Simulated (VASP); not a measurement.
# SrTl2P4O12 (I-4) in VASP: single point with PBEsol

Aim: the single point of SrTl2P4O12 with PBEsol.

Everything below comes from runs of VASP 6.6.1. Logs are shortened: lines on timing, memory, paths and dates and some standing lists are left out, and cuts for length are marked.

## (1) The cell of the first run

The structure is tetragonal, space group I-4 (No. 82). Conventional cell: a = 7.587 Å, b = 7.587 Å, c = 10.177 Å, α = 90.00°, β = 90.00°, γ = 90.00°. Within 3.3 Å of Sr (site symmetry -4) lie 8 O at 2.53 to 2.66 Å. Tl (site symmetry 2) has 10 O at 2.85 to 3.37 Å and 1 Tl at 3.42 Å and 6 P at 3.66 to 3.95 Å and 2 Sr at 3.88 Å within 4.0 Å. Within 2.0 Å of P (site symmetry 1) lie 4 O at 1.49 to 1.63 Å. O (site symmetry 1) has 2 P at 1.62 to 1.63 Å within 2.2 Å. Within 2.0 Å of O (site symmetry 1) lie 1 P at 1.49 Å. O (site symmetry 1) has 1 P at 1.50 Å within 2.0 Å.

## (2) Single point, PBEsol

Contents of INCAR:

```
  PREC = Accurate
  ENCUT = 520
  EDIFF = 1E-6
  ISMEAR = 0
  SIGMA = 0.01
  LREAL = Auto
  LASPH = T
  NELM = 80
  ALGO = Normal
  ISIF = 2
  LWAVE = F
  LCHARG = F
  GGA = PS
  NBANDS = 79
```

Contents of KPOINTS:

```
Automatic mesh
0
Gamma
  5 5 5
```

Contents of POSCAR:

```
SrTl2P4O12
1.0
   -3.7934965985      3.7934965985      5.0885670254
    3.7934965985     -3.7934965985      5.0885670254
    3.7934965985      3.7934965985     -5.0885670254
Sr Tl P O
1 2 4 12
Direct
    0.0000000000      0.0000000000      0.0000000000
    0.4179539551      0.9179539551      0.5000000000
    0.0820460449      0.5820460449      0.5000000000
    0.5618787592      0.0039691167      0.1282673760
    0.8757017407      0.4336113833      0.8717326240
    0.5663886167      0.4381212408      0.4420903575
    0.9960308833      0.1242982593      0.5579096425
    0.6272777843      0.2674016036      0.2587007122
    0.0087008914      0.3685770721      0.7412992878
    0.6314229279      0.3727222157      0.6401238193
    0.7325983964      0.9912991086      0.3598761807
    0.6131522251      0.9173939521      0.9371279175
    0.9802660347      0.6760243076      0.0628720825
    0.3239756924      0.3868477749      0.3042417271
    0.0826060479      0.0197339653      0.6957582729
    0.3390709495      0.9046802508      0.0610333527
    0.8436468982      0.2780375969      0.9389666473
    0.7219624031      0.6609290505      0.5656093013
    0.0953197492      0.1563531018      0.4343906987
```

Potentials or basis: VASP PAW PBE potentials, release 64 (Sr_sv, Tl_d, P, O).

Launch:

```console
$ cat potpaw_PBE.64/Sr_sv/POTCAR potpaw_PBE.64/Tl_d/POTCAR potpaw_PBE.64/P/POTCAR potpaw_PBE.64/O/POTCAR > POTCAR
$ mpirun -np 1 vasp_std > vasp.out
```

OUTCAR:

```text
PREC = Accurate
   ENCUT = 520
   EDIFF = 1E-6
   ISMEAR = 0
   LREAL = Auto
   LASPH = T
   NELM = 80
   ISIF = 2
   GGA = PS

 ion  position               nearest neighbor table
   1  0.000  0.000  0.000-  16 2.53  18 2.53  19 2.53  17 2.53  13 2.66  14 2.66  12 2.66  15 2.66
                             5 3.78   6 3.78   4 3.78   7 3.78   4 3.79   7 3.79   6 3.79   5 3.79
   2  0.418  0.918  0.500-  13 2.85  12 2.85  16 2.96  17 2.96  18 3.03  19 3.03   3 3.42   1 3.88
                             1 3.88
   3  0.082  0.582  0.500-  15 2.85  14 2.85  19 2.96  18 2.96  16 3.03  17 3.03   2 3.42   1 3.88
                             1 3.88
   4  0.562  0.004  0.128-  12 1.49  16 1.50   8 1.62  11 1.63   7 2.92   6 2.92   1 3.78   1 3.79

   5  0.876  0.434  0.872-  13 1.49  17 1.50   9 1.62  10 1.63   6 2.92   7 2.92   1 3.78   1 3.79

   6  0.566  0.438  0.442-  14 1.49  18 1.50  10 1.62   8 1.63   5 2.92   4 2.92   1 3.78   1 3.79

   7  0.996  0.124  0.558-  15 1.49  19 1.50  11 1.62   9 1.63   4 2.92   5 2.92   1 3.78   1 3.79

   8  0.627  0.267  0.259-   4 1.62   6 1.63
   9  0.009  0.369  0.741-   5 1.62   7 1.63
  10  0.631  0.373  0.640-   6 1.62   5 1.63
  11  0.733  0.991  0.360-   7 1.62   4 1.63
  12  0.613  0.917  0.937-   4 1.49   1 2.66   2 2.85
  13  0.980  0.676  0.063-   5 1.49   1 2.66   2 2.85
  14  0.324  0.387  0.304-   6 1.49   1 2.66   3 2.85
  15  0.083  0.020  0.696-   7 1.49   1 2.66   3 2.85
  16  0.339  0.905  0.061-   4 1.50   1 2.53   2 2.96   3 3.03
  17  0.844  0.278  0.939-   5 1.50   1 2.53   2 2.96   3 3.03
  18  0.722  0.661  0.566-   6 1.50   1 2.53   3 2.96   2 3.03
  19  0.095  0.156  0.434-   7 1.50   1 2.53   3 2.96   2 3.03

  LATTYP: Found a body centered tetragonal cell.
 ALAT       =     7.5869931970
 C/A-ratio  =     1.3413922731

  Lattice vectors:

 A1 = (  -3.7934965985,   3.7934965985,   5.0885670254)
 A2 = (   3.7934965985,  -3.7934965985,   5.0885670254)
 A3 = (   3.7934965985,   3.7934965985,  -5.0885670254)

Analysis of symmetry for initial positions (statically):
=====================================================================
 Subroutine PRICEL returns:
 Original cell was already a primitive cell.

 Routine SETGRP: Setting up the symmetry group for a
 body centered tetragonal supercell.

 Subroutine GETGRP returns: Found  4 space group operations
 (whereof  4 operations were pure point group operations)
 out of a pool of 16 trial point group operations.

The static configuration has the point symmetry S_4 .

Analysis of symmetry for dynamics (positions and initial velocities):
=====================================================================
 Subroutine PRICEL returns:
 Original cell was already a primitive cell.

 Routine SETGRP: Setting up the symmetry group for a
 body centered tetragonal supercell.

 Subroutine GETGRP returns: Found  4 space group operations
 (whereof  4 operations were pure point group operations)
 out of a pool of 16 trial point group operations.

The dynamic configuration has the point symmetry S_4 .

 Subroutine INISYM returns: Found  4 space group operations
 (whereof  4 operations are pure point group operations),
 and found     1 'primitive' translations

----------------------------------------------------------------------------------------

                                     Primitive cell

  volume of cell :     292.9105

  direct lattice vectors                    reciprocal lattice vectors
    -3.793496598  3.793496598  5.088567025     0.000000000  0.131804520  0.098259490
     3.793496598 -3.793496598  5.088567025     0.131804520  0.000000000  0.098259490
     3.793496598  3.793496598 -5.088567025     0.131804520  0.131804520  0.000000000

  length of vectors
     7.394237436  7.394237436  7.394237436     0.164399997  0.164399997  0.186399740

  position of ions in fractional coordinates (direct lattice)
     0.000000000  0.000000000  0.000000000
     0.417953955  0.917953955  0.500000000
     0.082046045  0.582046045  0.500000000
     0.561878759  0.003969117  0.128267376
     0.875701741  0.433611383  0.871732624
     0.566388617  0.438121241  0.442090357
[... 11 lines left out ...]
     0.721962403  0.660929051  0.565609301
     0.095319749  0.156353102  0.434390699

  ion indices of the primitive-cell ions
   primitive index   ion index
                 1           1
                 2           2
                 3           3
                 4           4
                 5           5
                 6           6
[... 11 lines left out ...]
                18          18
                19          19

----------------------------------------------------------------------------------------

 KPOINTS: Automatic mesh

Automatic generation of k-mesh.
 Grid dimensions read from file:
 generate k-points for:    5    5    5

 Generating k-lattice:

  Cartesian coordinates                     Fractional coordinates (reciprocal lattice)
     0.000000000  0.026360904  0.019651898     0.200000000  0.000000000  0.000000000
     0.026360904  0.000000000  0.019651898     0.000000000  0.200000000  0.000000000
     0.026360904  0.026360904  0.000000000     0.000000000  0.000000000  0.200000000

  Length of vectors
     0.032879999  0.032879999  0.037279948

  Shift w.r.t. Gamma in fractional coordinates (k-lattice)
     0.000000000  0.000000000  0.000000000

 Subroutine IBZKPT returns following result:
 ===========================================

 Found     21 irreducible k-points:

 Following reciprocal coordinates:
            Coordinates               Weight
  0.000000  0.000000  0.000000      1.000000
  0.200000  0.000000 -0.000000      8.000000
  0.400000  0.000000 -0.000000      8.000000
  0.200000  0.200000 -0.000000      8.000000
  0.400000  0.200000 -0.000000      8.000000
 -0.200000 -0.400000  0.000000      8.000000
[... 13 lines left out ...]
 -0.400000  0.400000  0.400000      4.000000
 -0.400000 -0.400000  0.400000      2.000000
   k-points           NKPTS =     21   k-points in BZ     NKDIM =     21   number of bands    NBANDS=     79
   number of dos      NEDOS =    301   number of ions     NIONS =     19
   total plane-waves  NPLWV = 175616
   dimension x,y,z NGX =    56 NGY =   56 NGZ =   56
   dimension x,y,z NGXF=   112 NGYF=  112 NGZF=  112
   ions per type =               1   2   4  12
   NGX,Y,Z   is equivalent  to a cutoff of  12.59, 12.59, 12.59 a.u.
   NGXF,Y,Z  is equivalent  to a cutoff of  25.18, 25.18, 25.18 a.u.
 SYSTEM =  unknown system
   PREC   = accura    normal or accurate (medium, high low for compatibility)
   ISTART =      0    job   : 0-new  1-cont  2-samecut
   ICHARG =      2    charge: 1-file 2-atom 10-const
   ISPIN  =      1    spin polarized calculation?
   LNONCOLLINEAR =      F non collinear calculations
   LSORBIT =      F    spin-orbit coupling
   LASPH  =      T    aspherical Exc in radial PAW
   ENCUT  =  520.0 eV  38.22 Ry    6.18 a.u.  13.75 13.75 13.75*2*pi/ulx,y,z
   NELM   =     80;   NELMIN=  2; NELMDL= -5     # of ELM steps
   EDIFF  = 0.1E-05   stopping-criterion for ELM
   LREAL  =      T    real-space projection
   EDIFFG = 0.1E-04   stopping-criterion for IOM
   NSW    =      0    number of steps for IOM
   IBRION =     -1    ionic relax: 0-MD 1-quasi-New 2-CG
   NFREE  =      0    steps in history (QN), initial steepest desc. (CG)
   ISIF   =      2    stress and relaxation
   ISYM   =      2    0-nonsym 1-usesym 2-fastsym
   POTIM  = 0.5000    time-step for ionic-motion
   TEBEG  =    0.0;   TEEND  =   0.0 temperature during run
   PSTRESS=    0.0 pullay stress
   NELECT =     128.0000    total number of electrons
   NUPDOWN=      -1.0000    fix difference up-down
   EMIN   =  10.00;   EMAX   =-10.00  energy-range for DOS
   EFERMI =   0.00;   METHOD = LEGACY
   ISMEAR =     0;   SIGMA  =   0.01  broadening in eV -4-tet -1-fermi 0-gaus
   EFERMI_NEDOS =   21; number of points for ismear=-14 and -15
   IALGO  =     38    algorithm
   IMIX   =      4    mixing-type and parameters
     AMIX     =   0.40;   BMIX     =  1.00
     AMIX_MAG =   1.60;   BMIX_MAG =  1.00
  volume/ion in A,a.u.               =      15.42       104.03
  Fermi-wavevector in a.u.,A,eV,Ry     =   1.242319  2.347643 20.998646  1.543357
  Thomas-Fermi vector in A             =   2.376679
   LORBIT       =      0    0 simple, 1 ext, 2 COOP (PROOUT), +10 PAW based schemes
   GGA     = PS    functional components
   LHFCALC =     F    Hartree Fock is set to
   AEXX    =    0.0000 exact exchange contribution
   IVDW    =     0    specifies the selected vdW correction
   LEPSILON=     F    determine dielectric tensor
   LRPA    =     F    only Hartree local field effects (RPA)
 non-spin polarized calculation
 Gauss-broadening in eV      SIGMA  =   0.01
  energy-cutoff  :      520.00
  volume of cell :      292.91
 maximum number of plane-waves:      7903
   NGX = 27   NGY = 27   NGZ = 27

 number of electron     128.0000014 magnetization

 Free energy of the ion-electron system (eV)
  ---------------------------------------------------
  ext. energy  EPLUGINS =         0.00000000
  ---------------------------------------------------
  free energy    TOTEN  =      -134.65326595 eV

  energy without entropy =     -134.65326595  energy(sigma->0) =     -134.65326595

 E-fermi :   1.3558     XC(G=0):  -9.3030

 val. band max:        1.2785663953   @ k =   0.0000   0.0000   0.0000
 cond. band min:       5.6278642416   @ k =  -0.4000   0.4000   0.4000
 fundamental gap:      4.3492978464
 Fermi energy:         1.3557895841

 k-point     1 :       0.0000    0.0000    0.0000
  band No.  band energies     occupation
      1     -30.3840      2.00000
      2     -20.6358      2.00000
      3     -19.6117      2.00000
      4     -19.6117      2.00000
      5     -18.0793      2.00000
      6     -17.9402      2.00000
[... 68 lines left out ...]
     75       9.3262      0.00000
     76       9.3314      0.00000

 k-point     2 :       0.2000    0.0000   -0.0000
  band No.  band energies     occupation
      1     -30.3840      2.00000
      2     -20.6325      2.00000
      3     -19.6194      2.00000
      4     -19.6122      2.00000
      5     -18.0797      2.00000
      6     -17.9462      2.00000
[... 68 lines left out ...]
     75       9.3071      0.00000
     76       9.5273      0.00000

 k-point     3 :       0.4000    0.0000   -0.0000
  band No.  band energies     occupation
      1     -30.3840      2.00000
      2     -20.6271      2.00000
      3     -19.6321      2.00000
      4     -19.6132      2.00000
      5     -18.0804      2.00000
      6     -17.9556      2.00000
[... 1411 lines left out ...]
     75       9.3428      0.00000
     76       9.4198      0.00000

 k-point    21 :      -0.4000   -0.4000    0.4000
  band No.  band energies     occupation
      1     -30.3840      2.00000
      2     -20.6300      2.00000
      3     -19.6263      2.00000
      4     -19.6263      2.00000
      5     -18.0847      2.00000
      6     -17.9043      2.00000
[... 68 lines left out ...]
     75       9.2777      0.00000
     76       9.3867      0.00000
 [bands above 76 left out]

------------------------ aborting loop because EDIFF is reached ----------------------------------------

  FORCE on cell =-STRESS in cart. coord.  units (eV):
  Direction    XX          YY          ZZ          XY          YZ          ZX
  --------------------------------------------------------------------------------------
  -------------------------------------------------------------------------------------
  Total       -0.0801184     -0.0801184     -0.1912698     -0.0000000      0.0000000      0.0000000
  in kB       -0.4382359     -0.4382359     -1.0462178     -0.0000002      0.0000000      0.0000000
  external PRESSURE =      -0.6408965 kB  Pullay stress =       0.0000000 kB

 VOLUME and BASIS-vectors are now :
 -----------------------------------------------------------------------------
  energy-cutoff  :      520.00
  volume of cell :      292.91
      direct lattice vectors                 reciprocal lattice vectors
    -3.793496598  3.793496598  5.088567025     0.000000000  0.131804520  0.098259490
     3.793496598 -3.793496598  5.088567025     0.131804520  0.000000000  0.098259490
     3.793496598  3.793496598 -5.088567025     0.131804520  0.131804520  0.000000000

 POSITION                                       TOTAL-FORCE (eV/Angst)
 -----------------------------------------------------------------------------------
      0.00000      0.00000      0.00000         0.000000      0.000000     -0.000000
      3.79350      0.00000      4.25357         0.000000      0.000000     -0.002312
      3.79350      0.00000      0.83499         0.000000      0.000000      0.002312
     -1.62985      2.60301      2.22666        -0.022452     -0.007703     -0.003700
      1.62985      4.98398      2.22666         0.022452      0.007703     -0.003700
      1.19049      2.16365      2.86191         0.007703     -0.022452      0.003700
[... 11 lines left out ...]
      1.91411      2.37717      4.15880        -0.004543      0.004129      0.010842
      1.87939      1.41633     -0.92977         0.004543     -0.004129      0.010842
 -----------------------------------------------------------------------------------
    total drift:                               -0.000002     -0.000002      0.000000

  FREE ENERGIE OF THE ION-ELECTRON SYSTEM (eV)
  ---------------------------------------------------
  free  energy   TOTEN  =      -134.6532659511 eV

  energy  without entropy=     -134.6532659511  energy(sigma->0) =     -134.65326595
```

It took 15 min on 1 thread of AMD EPYC 7R13 (Zen 3), shared host; peak memory 0.58 GiB.

Results:

```
Free energy            : -134.6533 eV
Pressure               : -0.1 GPa
Largest force          : 0.050 eV/Å
Band gap on the k mesh : 4.35 eV (least direct gap 4.70 eV)
```

Forces on the atoms (eV/Å):
```
Sr   0.000  0.000  0.000
Tl   0.000  0.000 -0.002
Tl   0.000  0.000  0.002
P   -0.022 -0.008 -0.004
P    0.022  0.008 -0.004
P    0.008 -0.022  0.004
P   -0.008  0.022  0.004
O    0.013  0.017 -0.045
O   -0.013 -0.017 -0.045
O   -0.017  0.013  0.045
O    0.017 -0.013  0.045
O   -0.015  0.000  0.012
O    0.015  0.000  0.012
O    0.000 -0.015 -0.012
O    0.000  0.015 -0.012
O    0.004  0.005 -0.011
O   -0.004 -0.005 -0.011
O   -0.005  0.004  0.011
O    0.005 -0.004  0.011
```

Caveat: the PAW data sets were made with another functional, which shifts forces and pressure a little; spin-orbit coupling is left out, which moves the levels of the heavy elements. A k mesh can miss the band edges.
